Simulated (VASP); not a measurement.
# Hf7GaO16 (a cell with a defect) in VASP: notebook

Hf7GaO16 (a cell with a defect) is run at these levels: LDA, PBE; tasks: single point.

Program: VASP 6.6.1. These are calculated values, not measurements. Logs are shortened: lines on timing, memory, paths and dates and some standing lists are left out, and cuts for length are marked.

### Step 1. The cell of the first run

The cell holds a defect, 24 atoms: a = 7.192 Å, b = 7.352 Å, c = 7.330 Å, α = 58.66°, β = 60.82°, γ = 60.52°.

### Step 2. Single point, LDA

INCAR reads:

```
  ALGO = Normal
  EDIFF = 1E-6
  ENCUT = 520
  GGA_COMPAT = F
  ISIF = 2
  ISMEAR = -1
  LASPH = T
  LCHARG = T
  LELF = T
  LREAL = F
  LVHAR = T
  LWAVE = F
  NBANDS = 108
  NELECT = 180.0
  NELM = 120
  PREC = Accurate
  SIGMA = 0.01
```

KPOINTS reads:

```
Automatic mesh
0
Gamma
  1 1 1
  0.25 0.25 0.25
```

POSCAR reads:

```
Hf7GaO16
1.0
    0.0000000000      5.0697034780      5.1017273329
    5.2943205230      0.0000000000      5.1017273329
    5.2943205230      5.0697034780      0.0000000000
Hf Ga O
7 1 16
Direct
    0.2444839400      0.0035679169      0.0252781869
    0.2690603313      0.4738483027      0.9980052223
    0.7729660276      0.9706120361      0.4947125789
    0.2226588346      0.0213158025      0.5119352744
    0.7260469317      0.5204625043      0.0145952992
    0.2442020223      0.4915445169      0.4766325865
    0.7545790204      0.9972008425      0.9759881459
    0.6945146474      0.5120320263      0.5399914188
    0.0419493465      0.3302846359      0.0365061650
    0.5419491129      0.8342572427      0.5294356882
    0.3980755347      0.4685333536      0.6647679093
    0.9119038520      0.9722254540      0.1577441845
    0.1497045124      0.3620728823      0.3416452075
    0.6161065399      0.8786433847      0.8503126414
    0.3430304700      0.6525718584      0.1185491927
    0.8414760311      0.1627520167      0.6138526649
    0.1281410558      0.8634545936      0.4072977959
    0.6239578322      0.3637113016      0.9099444161
    0.4058028417      0.0824391069      0.1359193597
    0.9003808343      0.5855898473      0.6439219279
    0.2248126588      0.1548503874      0.7111331756
    0.7316123416      0.6483581569      0.2150183676
    0.0847864761      0.7917799475      0.8402882819
    0.5889237578      0.2858571120      0.3403610843
```

Potentials or basis: VASP PAW LDA potentials, release 64 (Hf_pv, Ga_d, O).

The run is started by

```
cat potpaw_LDA.64/Hf_pv/POTCAR potpaw_LDA.64/Ga_d/POTCAR potpaw_LDA.64/O/POTCAR > POTCAR
mpirun -np 1 vasp_std > vasp.out
```

OUTCAR:

```text
EDIFF = 1E-6
   ENCUT = 520
   ISIF = 2
   ISMEAR = -1
   LASPH = T
   LREAL = F
   NELECT = 180.0
   NELM = 120
   PREC = Accurate

 ion  position               nearest neighbor table
   1  0.244  0.004  0.025-  21 2.01  19 2.10  15 2.11   9 2.13  12 2.18  14 2.26  17 2.27   2 3.45
                             3 3.46   7 3.49   6 3.49   5 3.54   4 3.56   7 3.74   6 3.75   4 3.77
   2  0.269  0.474  0.998-  13 2.05  23 2.05  18 2.12  11 2.16   9 2.19  15 2.27  19 2.33   8 3.25
                             1 3.45   6 3.49   4 3.49   5 3.53   7 3.53   5 3.69   4 3.73   7 3.80
   3  0.773  0.971  0.495-  24 2.03  17 2.12  14 2.14  12 2.16  10 2.19  20 2.29  16 2.32   1 3.46
                             6 3.49   4 3.50   5 3.51   7 3.57   5 3.72   4 3.73   7 3.77   6 3.84
   4  0.223  0.021  0.512-  10 2.04  13 2.05  17 2.15  21 2.15  23 2.17  16 2.27  19 2.30   6 3.41
                             7 3.43   2 3.49   3 3.50   1 3.56   2 3.73   3 3.73   1 3.77
   5  0.726  0.520  0.015-   9 2.03  22 2.14  14 2.14  24 2.18  18 2.18  20 2.26  15 2.28   7 3.47
                             6 3.47   3 3.51   2 3.53   1 3.54   2 3.69   3 3.72   1 3.79
   6  0.244  0.492  0.477-  11 2.05  20 2.08  15 2.14  13 2.15  21 2.19  24 2.21  17 2.27   4 3.41
                             5 3.47   1 3.49   2 3.49   3 3.49   1 3.75   3 3.84   2 3.84
   7  0.755  0.997  0.976-  12 2.02  19 2.10  23 2.15  16 2.17  18 2.23  22 2.27  14 2.28   4 3.43
                             5 3.47   1 3.49   2 3.53   3 3.57   1 3.74   3 3.77   2 3.80
   8  0.695  0.512  0.540-  22 1.98  11 1.99  10 2.04  16 2.11  18 2.22  20 2.32   2 3.25
   9  0.042  0.330  0.037-   5 2.03   1 2.13   2 2.19
  10  0.542  0.834  0.529-   8 2.04   4 2.04   3 2.19
  11  0.398  0.469  0.665-   8 1.99   6 2.05   2 2.16
  12  0.912  0.972  0.158-   7 2.02   3 2.16   1 2.18
  13  0.150  0.362  0.342-   2 2.05   4 2.05   6 2.15
  14  0.616  0.879  0.850-   3 2.14   5 2.14   1 2.26   7 2.28
  15  0.343  0.653  0.119-   1 2.11   6 2.14   2 2.27   5 2.28
  16  0.841  0.163  0.614-   8 2.11   7 2.17   4 2.27   3 2.32
  17  0.128  0.863  0.407-   3 2.12   4 2.15   6 2.27   1 2.27
  18  0.624  0.364  0.910-   2 2.12   5 2.18   8 2.22   7 2.23
  19  0.406  0.082  0.136-   7 2.10   1 2.10   4 2.30   2 2.33
  20  0.900  0.586  0.644-   6 2.08   5 2.26   3 2.29   8 2.32
  21  0.225  0.155  0.711-   1 2.01   4 2.15   6 2.19
  22  0.732  0.648  0.215-   8 1.98   5 2.14   7 2.27
  23  0.085  0.792  0.840-   2 2.05   7 2.15   4 2.17
  24  0.589  0.286  0.340-   3 2.03   5 2.18   6 2.21

  LATTYP: Found a face centered orthorhombic cell.
 ALAT       =    10.1394069560
 B/A-ratio  =     1.0063167116
 C/A-ratio  =     1.0443057559

  Lattice vectors:

 A1 = (  -5.2943205230,   0.0000000000,  -5.1017273329)
 A2 = (  -5.2943205230,   5.0697034780,   0.0000000000)
 A3 = (   0.0000000000,   5.0697034780,  -5.1017273329)

Analysis of symmetry for initial positions (statically):
=====================================================================
 Subroutine PRICEL returns:
 Original cell was already a primitive cell.

 Routine SETGRP: Setting up the symmetry group for a
 face centered orthorhombic supercell.

 Subroutine GETGRP returns: Found  1 space group operations
 (whereof  1 operations were pure point group operations)
 out of a pool of  8 trial point group operations.

The static configuration has the point symmetry C_1 .

Analysis of symmetry for dynamics (positions and initial velocities):
=====================================================================
 Subroutine PRICEL returns:
 Original cell was already a primitive cell.

 Routine SETGRP: Setting up the symmetry group for a
 face centered orthorhombic supercell.

 Subroutine GETGRP returns: Found  1 space group operations
 (whereof  1 operations were pure point group operations)
 out of a pool of  8 trial point group operations.

The dynamic configuration has the point symmetry C_1 .

 Subroutine INISYM returns: Found  1 space group operations
 (whereof  1 operations are pure point group operations),
 and found     1 'primitive' translations

----------------------------------------------------------------------------------------

                                     Primitive cell

  volume of cell :     273.8672

  direct lattice vectors                    reciprocal lattice vectors
     0.000000000  5.069703478  5.101727333    -0.094440825  0.098625098  0.098006022
     5.294320523  0.000000000  5.101727333     0.094440825 -0.098625098  0.098006022
     5.294320523  5.069703478  0.000000000     0.094440825  0.098625098 -0.098006022

  length of vectors
     7.192323347  7.352377274  7.330192573     0.168080813  0.168080813  0.168080813

[... 54 lines left out ...]

 KPOINTS: Automatic mesh

Automatic generation of k-mesh.
 Grid dimensions read from file:
 generate k-points for:    1    1    1

 Generating k-lattice:

  Cartesian coordinates                     Fractional coordinates (reciprocal lattice)
    -0.094440825  0.098625098  0.098006022     1.000000000  0.000000000  0.000000000
     0.094440825 -0.098625098  0.098006022     0.000000000  1.000000000  0.000000000
     0.094440825  0.098625098 -0.098006022     0.000000000  0.000000000  1.000000000

  Length of vectors
     0.168080813  0.168080813  0.168080813

  Shift w.r.t. Gamma in fractional coordinates (k-lattice)
     0.250000000  0.250000000  0.250000000

 Subroutine IBZKPT returns following result:
 ===========================================

 Found      4 irreducible k-points:

 Following reciprocal coordinates:
            Coordinates               Weight
  0.250000  0.250000  0.250000      2.000000
  0.000000 -0.250000  0.000000      2.000000
  0.000000  0.000000 -0.250000      2.000000
 -0.250000  0.000000  0.000000      2.000000
   k-points           NKPTS =      4   k-points in BZ     NKDIM =      4   number of bands    NBANDS=    108
   number of dos      NEDOS =    301   number of ions     NIONS =     24
   total plane-waves  NPLWV = 169344
   dimension x,y,z NGX =    54 NGY =   56 NGZ =   56
   dimension x,y,z NGXF=   108 NGYF=  112 NGZF=  112
   ions per type =               7   1  16
   NGX,Y,Z   is equivalent  to a cutoff of  12.48, 12.66, 12.70 a.u.
   NGXF,Y,Z  is equivalent  to a cutoff of  24.96, 25.32, 25.40 a.u.
 SYSTEM =  unknown system
   PREC   = accura    normal or accurate (medium, high low for compatibility)
   ISTART =      0    job   : 0-new  1-cont  2-samecut
   ICHARG =      2    charge: 1-file 2-atom 10-const
   ISPIN  =      1    spin polarized calculation?
   LNONCOLLINEAR =      F non collinear calculations
   LSORBIT =      F    spin-orbit coupling
   LASPH  =      T    aspherical Exc in radial PAW
   ENCUT  =  520.0 eV  38.22 Ry    6.18 a.u.  13.37 13.67 13.63*2*pi/ulx,y,z
   NELM   =    120;   NELMIN=  2; NELMDL= -5     # of ELM steps
   EDIFF  = 0.1E-05   stopping-criterion for ELM
   LREAL  =      F    real-space projection
   EDIFFG = 0.1E-04   stopping-criterion for IOM
   NSW    =      0    number of steps for IOM
   IBRION =     -1    ionic relax: 0-MD 1-quasi-New 2-CG
   NFREE  =      0    steps in history (QN), initial steepest desc. (CG)
   ISIF   =      2    stress and relaxation
   ISYM   =      2    0-nonsym 1-usesym 2-fastsym
   POTIM  = 0.5000    time-step for ionic-motion
   TEBEG  =    0.0;   TEEND  =   0.0 temperature during run
   PSTRESS=    0.0 pullay stress
   NELECT =     180.0000    total number of electrons
   NUPDOWN=      -1.0000    fix difference up-down
   EMIN   =  10.00;   EMAX   =-10.00  energy-range for DOS
   EFERMI =   0.00;   METHOD = LEGACY
   ISMEAR =    -1;   SIGMA  =   0.01  broadening in eV -4-tet -1-fermi 0-gaus
   EFERMI_NEDOS =   21; number of points for ismear=-14 and -15
   IALGO  =     38    algorithm
   IMIX   =      4    mixing-type and parameters
     AMIX     =   0.40;   BMIX     =  1.00
     AMIX_MAG =   1.60;   BMIX_MAG =  1.00
  volume/ion in A,a.u.               =      11.41        77.01
  Fermi-wavevector in a.u.,A,eV,Ry     =   1.423374  2.689787 27.565311  2.025993
  Thomas-Fermi vector in A             =   2.543978
   LORBIT       =      0    0 simple, 1 ext, 2 COOP (PROOUT), +10 PAW based schemes
   GGA     = CA    functional components
   LHFCALC =     F    Hartree Fock is set to
   AEXX    =    0.0000 exact exchange contribution
   IVDW    =     0    specifies the selected vdW correction
   LEPSILON=     F    determine dielectric tensor
   LRPA    =     F    only Hartree local field effects (RPA)
 non-spin polarized calculation
  energy-cutoff  :      520.00
  volume of cell :      273.87
 maximum number of plane-waves:      7389
 NGX is ok and might be reduce to    54
   NGX = 27   NGY = 27   NGZ = 27

 number of electron     180.0000001 magnetization

 Free energy of the ion-electron system (eV)
  ---------------------------------------------------
  ext. energy  EPLUGINS =         0.00000000
  ---------------------------------------------------
  free energy    TOTEN  =      -246.00159229 eV

  energy without entropy =     -246.00159229  energy(sigma->0) =     -246.00159229

 E-fermi :   3.2940     XC(G=0): -12.0313

 val. band max:        2.9649559657   @ k =   0.2500   0.2500   0.2500
 cond. band min:       6.8669110540   @ k =   0.0000   0.0000  -0.2500
 fundamental gap:      3.9019550884
 Fermi energy:         3.2939606302

 k-point     1 :       0.2500    0.2500    0.2500
  band No.  band energies     occupation
      1     -26.5627      2.00000
      2     -26.5421      2.00000
      3     -26.5218      2.00000
      4     -26.5013      2.00000
      5     -26.4261      2.00000
      6     -26.4096      2.00000
[... 409 lines left out ...]
    101       8.5477      0.00000
    102       8.6074      0.00000
 [bands above 102 left out]

------------------------ aborting loop because EDIFF is reached ----------------------------------------

  FORCE on cell =-STRESS in cart. coord.  units (eV):
  Direction    XX          YY          ZZ          XY          YZ          ZX
  --------------------------------------------------------------------------------------
  -------------------------------------------------------------------------------------
  Total      -18.3594681    -21.5894825    -19.1788029     -1.2959953      2.4533708     -2.1885118
  in kB     -107.4065210   -126.3027443   -112.1997913     -7.5818287     14.3527047    -12.8032268
  external PRESSURE =    -115.3030189 kB  Pullay stress =       0.0000000 kB

 VOLUME and BASIS-vectors are now :
 -----------------------------------------------------------------------------
  energy-cutoff  :      520.00
  volume of cell :      273.87
      direct lattice vectors                 reciprocal lattice vectors
     0.000000000  5.069703478  5.101727333    -0.094440825  0.098625098  0.098006022
     5.294320523  0.000000000  5.101727333     0.094440825 -0.098625098  0.098006022
     5.294320523  5.069703478  0.000000000     0.094440825  0.098625098 -0.098006022

 POSITION                                       TOTAL-FORCE (eV/Angst)
 -----------------------------------------------------------------------------------
      0.15272      1.36761      1.26549         0.214209      0.043947      0.103002
      7.79246      6.42365      3.79012        -0.161641      0.077620     -0.050253
      7.75790      6.42675      8.89526        -0.110186     -0.031079     -0.042995
      2.82320      3.72417      1.24469        -0.052118     -0.182436      0.173043
      2.83277      3.75484      6.35935         0.027865      0.030613     -0.132862
      5.12584      3.65442      3.75358        -0.158460     -0.006385     -0.060529
[... 16 lines left out ...]
      8.64069      4.68985      4.47200         0.094199      0.045600      0.115200
      3.31540      4.71120      4.46289         0.029351      0.082057      0.148810
 -----------------------------------------------------------------------------------
    total drift:                                0.000188     -0.000164     -0.001197

  FREE ENERGIE OF THE ION-ELECTRON SYSTEM (eV)
  ---------------------------------------------------
  free  energy   TOTEN  =      -246.0015922897 eV

  energy  without entropy=     -246.0015922897  energy(sigma->0) =     -246.00159229
```

Run time: 5 min. Hardware: 1 thread of Intel Xeon 8481C, shared host; peak memory 0.37 GiB.

What came out:

```
Free energy   : -246.0016 eV
Largest force : 0.462 eV/Å
```

Forces in eV/Å, atoms in the order of the input:
```
Hf   0.214  0.044  0.103
Hf  -0.162  0.078 -0.050
Hf  -0.110 -0.031 -0.043
Hf  -0.052 -0.182  0.173
Hf   0.028  0.031 -0.133
Hf  -0.158 -0.006 -0.061
Hf  -0.091  0.024  0.000
Ga   0.049 -0.115 -0.133
O    0.008 -0.033  0.131
O    0.178 -0.138  0.109
O    0.047 -0.110 -0.162
O    0.019 -0.034  0.010
O   -0.308  0.332  0.086
O   -0.074  0.188  0.008
O    0.153  0.024  0.039
O    0.042  0.262 -0.116
O    0.055 -0.124 -0.126
O    0.143 -0.025 -0.188
O   -0.052 -0.231  0.010
O    0.094  0.008  0.293
O   -0.057  0.093 -0.167
O   -0.089 -0.183 -0.047
O    0.094  0.046  0.115
O    0.029  0.082  0.149
```

Caveat: the cell carries a net charge on a neutralising background, which shifts energy and pressure; the cell is charged against a uniform background, so pressure and absolute levels hang on convention; spin-orbit coupling is left out, which moves the levels of the heavy elements.

### Step 3. Single point, PBE, collinear spin

INCAR reads:

```
SYSTEM = Hf7GaO16
ALGO = Normal ; EDIFF = 1E-6
ENCUT = 520 ; GGA = PE
GGA_COMPAT = .False. ; ISIF = 2
ISMEAR = -1 ; ISPIN = 2
LASPH = .True. ; LCHARG = .True.
LELF = .True. ; LMAXMIX = 4
LORBIT = 11 ; LREAL = .False.
LVHAR = .True. ; LWAVE = .False.
MAGMOM = 0 0 0 0 0 0 0 0 0.15 0.14 0.03 0.01 0.03 0.02 0.01 0.01 0.01 0.02 0.06 0.03 0.1 0.38 0.04 0.05 ; NBANDS = 112
NELM = 200 ; NUPDOWN = 1.0
PREC = Accurate ; SIGMA = 0.01
```

KPOINTS reads:

```
k-points
0
Gamma
  1 1 1
  0 0 0
```

POSCAR reads:

```
Hf7GaO16
1.0
    0.0000000000      5.0697034780      5.1017273329
    5.2943205230      0.0000000000      5.1017273329
    5.2943205230      5.0697034780      0.0000000000
Hf Ga O
7 1 16
Direct
    0.2413299324      0.0030081909      0.0277165188
    0.2649576485      0.4788660953      0.9955119268
    0.7695100738      0.9738995592      0.4939380562
    0.2183998528      0.0234332892      0.5100447990
    0.7202578181      0.5214413228      0.0076531280
    0.2442767439      0.4915157005      0.4770245270
    0.7543805022      1.0020013135      0.9731223463
    0.6997471884      0.5066465912      0.5509119905
    0.0370805930      0.3424054345      0.0355583654
    0.5406219606      0.8366847236      0.5255420472
    0.3985900247      0.4715387605      0.6632529881
    0.9098353865      0.9802090555      0.1551322784
    0.1513564351      0.3626572673      0.3385343706
    0.6196076787      0.8758903662      0.8505947028
    0.3439379911      0.6551848867      0.1187005827
    0.8405644801      0.1659393361      0.6144471058
    0.1223869534      0.8642508301      0.4105432747
    0.6208986656      0.3637900376      0.9118104812
    0.4065950575      0.0761824285      0.1388866046
    0.8960006783      0.5818141343      0.6401100098
    0.2259656498      0.1569214461      0.7113055467
    0.7398283086      0.6455402366      0.2205879689
    0.0844915244      0.7960070536      0.8423537435
    0.5882624400      0.2898593927      0.3384101759
```

Potentials or basis: VASP PAW PBE potentials, release 64 (Hf_pv, Ga_d, O).

The run is started by

```
cat potpaw_PBE.64/Hf_pv/POTCAR potpaw_PBE.64/Ga_d/POTCAR potpaw_PBE.64/O/POTCAR > POTCAR
mpirun -np 1 vasp_gam > vasp.out
```

It took 4 min on 1 thread of Intel Xeon 8481C, shared host; peak memory 0.53 GiB.

Results (log left out):

* Free energy: -227.9283 eV
* Pressure: -3.2 GPa
* Largest force: 0.477 eV/Å
* Net moment: 1.00 μB per cell
* Site moments: Hf -0.01; Ga -0.01; O +0.12, +0.03, +0.01, +0.05, +0.02, +0.08, +0.33, +0.04 (each value once) μB
* Valence electrons inside the program's atomic spheres: Hf 8.37, 8.27, 8.35, 8.29, 8.33, 8.31 (each value once); Ga 11.41; O 5.07, 5.04, 5.10, 5.12, 5.11, 5.09, 5.05, 5.08, 4.94 (each value once)

Forces in eV/Å, atoms in the order of the input:
```
Hf   0.070  0.222  0.313
Hf   0.118 -0.026  0.208
Hf   0.112 -0.018  0.269
Hf  -0.130 -0.341  0.306
Hf   0.059 -0.075  0.011
Hf   0.000 -0.138  0.385
Hf   0.112 -0.019  0.240
Ga  -0.068 -0.003 -0.049
O    0.038  0.032  0.014
O    0.240 -0.170  0.078
O    0.009 -0.113 -0.362
O   -0.098  0.006 -0.134
O   -0.264  0.357 -0.074
O   -0.068  0.033 -0.129
O    0.101 -0.050 -0.041
O   -0.121  0.217 -0.225
O   -0.024 -0.021 -0.218
O    0.075 -0.005 -0.171
O   -0.075 -0.169 -0.123
O    0.060  0.146  0.127
O    0.017  0.098 -0.341
O   -0.126 -0.108 -0.010
O   -0.010  0.076 -0.011
O   -0.025  0.069 -0.064
```

Stress tensor (GPa, compression positive):
```
-4.11 -0.84 -0.99
-0.84 -3.14  1.02
-0.99  1.02 -2.32
```

Caveat: the k points lie up to 1.06 Å⁻¹ apart, too coarse for converged energies, forces and pressures; spin-orbit coupling is left out, which moves the levels of the heavy elements; the total moment is fixed, so each spin has its own Fermi level and the state may be an excited one.

(Continued in part 2 of 2.)
